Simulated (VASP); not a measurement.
# Ba3Cr2O8: magnetic orders, part 3 of 3

Wanted: the lowest of several collinear orders of Ba3Cr2O8. The start is a cell from a database of measured crystal structures.

VASP 6.6.1, plane waves and PAW; the level of theory is named at each step.

Still holding for the runs below: The magnetic state follows from one typed start and may not be the lowest.

So far. Step 2 (Magnetic order, start order ferro): The largest moment at the end is 1.17 μB, and the moments of the cell sum to 2.00 μB.

## 3. Magnetic order, start order antiferro (continued)

Level of this step: PBE, DFT+U (Cr d 3.5 eV), spin-polarised, from moments of both signs; plane waves and PAW (Ba_sv, Cr_pv, O) (VASP).

Spin moment in the PAW sphere by atom:

```csv
atom,spin moment in the PAW sphere (μB)
Ba1,0.00
Ba2,0.00
Ba3,0.00
Cr4,1.15
Cr5,-1.15
O6,0.04
O7,0.04
O8,0.04
O9,-0.04
O10,-0.04
O11,-0.04
O12,-0.05
O13,0.05
```

Force by atom:

```csv
atom,x (eV/Å),y (eV/Å),z (eV/Å),size
Ba1,0.000,0.000,0.000,0.000
Ba2,0.000,0.000,-0.009,0.009
Ba3,0.000,0.000,0.009,0.009
Cr4,0.000,0.000,0.459,0.459
Cr5,0.000,0.000,-0.459,0.459
O6,0.348,-0.201,-0.145,0.427
O7,0.000,0.402,-0.145,0.427
O8,-0.348,-0.201,-0.145,0.427
O9,-0.348,0.201,0.145,0.427
O10,0.348,0.201,0.145,0.427
O11,0.000,-0.402,0.145,0.427
O12,0.000,0.000,-0.885,0.885
O13,0.000,0.000,0.885,0.885
```

Spin density in the ac plane of the conventional cell at fractional y = 0.010, with atoms of Ba and Cr and O within 0.2 Å of it.

Ten even steps from '_' (-1.0 e/Å³) to '@' (0.8 e/Å³), each cell a mean:
```
++++++++++++++++++++++++++++++++
++++++++++++++++++++++++++++++++
++++++++++++++++++++++++++++++++
++++++++++++++++++++++++++++++++
++++++++++++++++++++++++++++++++
++++++++++++++++++++++++++++++++
++++++++++++++++++++++++++++++++
++++++++++++++++++++++++++++++++
++++++++++++++++++++++++++++++++
__::==++++++++++++++++++++++==..
====++++++++++++++++++++++++++==
++++++++++++++++++++++++++++++++
++++++++++++++++++++++++++++++++
##**++++++++++++++++++++++++**##
@@%%**++++++++++++++++++++++**@@
++++++++++++++++++++++++++++++++
++++++++++++++++++++++++++++++++
++++++++++++++++++++++++++++++++
++++++++++++++++++++++++++++++++
++++++++++++++++++++++++++++++++
++++++++++++++++++++++++++++++++
++++++++++++++++++++++++++++++++
++++++++++++++++++++++++++++++++
++++++++++++++++++++++++++++++++
```
Columns run along a (5.7 Å), rows up along c (21.4 Å), edges of the conventional cell, whose origin can differ from the input's. Atoms in or near the plane, at fractional coordinates: Ba at (0.00, 0.00), Ba at (0.00, 0.21), Ba at (0.00, 0.79), Cr at (0.00, 0.41), Cr at (0.00, 0.59), O at (0.49, 0.23), O at (0.51, 0.77), O at (0.00, 0.33), O at (0.00, 0.67).

Valence density in the ac plane of the conventional cell at fractional y = 0.010, with atoms of Ba and Cr and O within 0.2 Å of it. It is the smooth field of the valence electrons, not physical close to the nuclei.

Ten steps, logarithmic in the rise over the least value, from '_' (0.03 × 1e0 e/Å³) to '@' (8.94 × 1e0 e/Å³), each cell a mean:
```
++++==--..______________..--++++
::::::::::::..______..::::::::::
____::--==--::......::--==--..__
----::......__________......::--
++++++--....::==++==::..::==++++
++++==::..::++%%@@##==::..--++++
--::..____..::====--::______::--
%%##==..__________________::++%%
##**--..__________________::==**
@@%%++--::..________..::::--**@@
##**==----::....__..::------==**
______......__________......____
__....::::....______..::::::..__
%%##======--::____..::======++##
@@%%++::::..________....::--**@@
%%**==..__________________::++##
%%**--..________..________::++##
----::____..--++**++::..__..::--
++++++--..::++%%%%##==::::==++++
++++++--....::----::..__..--++++
::::..........______........::::
____..::--::........::----::..__
----::......__________......::--
++++++--..______________..==++++
```
Columns run along a (5.7 Å), rows up along c (21.4 Å), edges of the conventional cell, whose origin can differ from the input's. Atoms in or near the plane, at fractional coordinates: Ba at (0.00, 0.00), Ba at (0.00, 0.21), Ba at (0.00, 0.79), Cr at (0.00, 0.41), Cr at (0.00, 0.59), O at (0.49, 0.23), O at (0.51, 0.77), O at (0.00, 0.33), O at (0.00, 0.67).

The largest moment at the end is 1.15 μB, and the moments of the cell sum to 0.00 μB.

## 4. Summary

This step: collinear magnetic orders, PBE, DFT+U (Cr d 3.5 eV); plane waves and PAW (VASP 6.6.1).

No new run; the numbers come from the runs before.

Numbers from this step:

```
mean moment in the lowest run : 1.166 μB
```

Orders, by row:

```csv
order,signs,energy above the lowest (meV/magnetic atom),total moment (μB),mean moment on carriers (μB),gap on the mesh (eV),"signs at the end, of the atoms given a moment"
ferro,++,0,2,1.166,0,++
antiferro,+-,24.93,0,1.151,0,+-
```

## 5. Summary of results

| Quantity | Value |
| --- | --- |
| lowest order | fm |
| mean moment in the lowest run | 1.17 μB |

What this shows: The lowest run started as ferro and holds 1.17 μB on average over the atoms that were given a moment; the next state, from antiferro, lies 24.9 meV a magnetic atom higher. It ends with the signs ++ and a net moment of 2.00 μB a cell: all moments parallel. The cell was not relaxed for each state; their pressures run from 4.5 to 4.5 GPa, which can move the order. Only these collinear orders were tried, and their comparison leaves spin-orbit coupling out.

Measured cost of this study's runs, whether or not they are used above (VASP, SCF, PBE+U, spin-polarised, Ba3Cr2O8, 13 atoms, k-mesh 6×6×6, cutoff 480 eV): 2 runs, 5.6 to 7.1 min each, on 4 MPI ranks of AMD EPYC 7R43 (Zen 3), shared host.

[Lines on the potential files, build, host, timing and source positions are cut from VASP's logs without a mark.]

[Logs are printed without paths, hosts, clocks, repeated set-up lines and the standing remarks that a program may print on its own settings, such as how far it seeks lower states.]

[Hosts, paths, dates, database ids (printed as entryN), source tags and the programs' standing remarks are cut or masked in the printed files.]

[Runs that stopped without an error message from VASP are left out.]

[In band tables of VASP the shares of atoms and orbitals are scaled to a sum of 1 inside the atoms' spheres.]
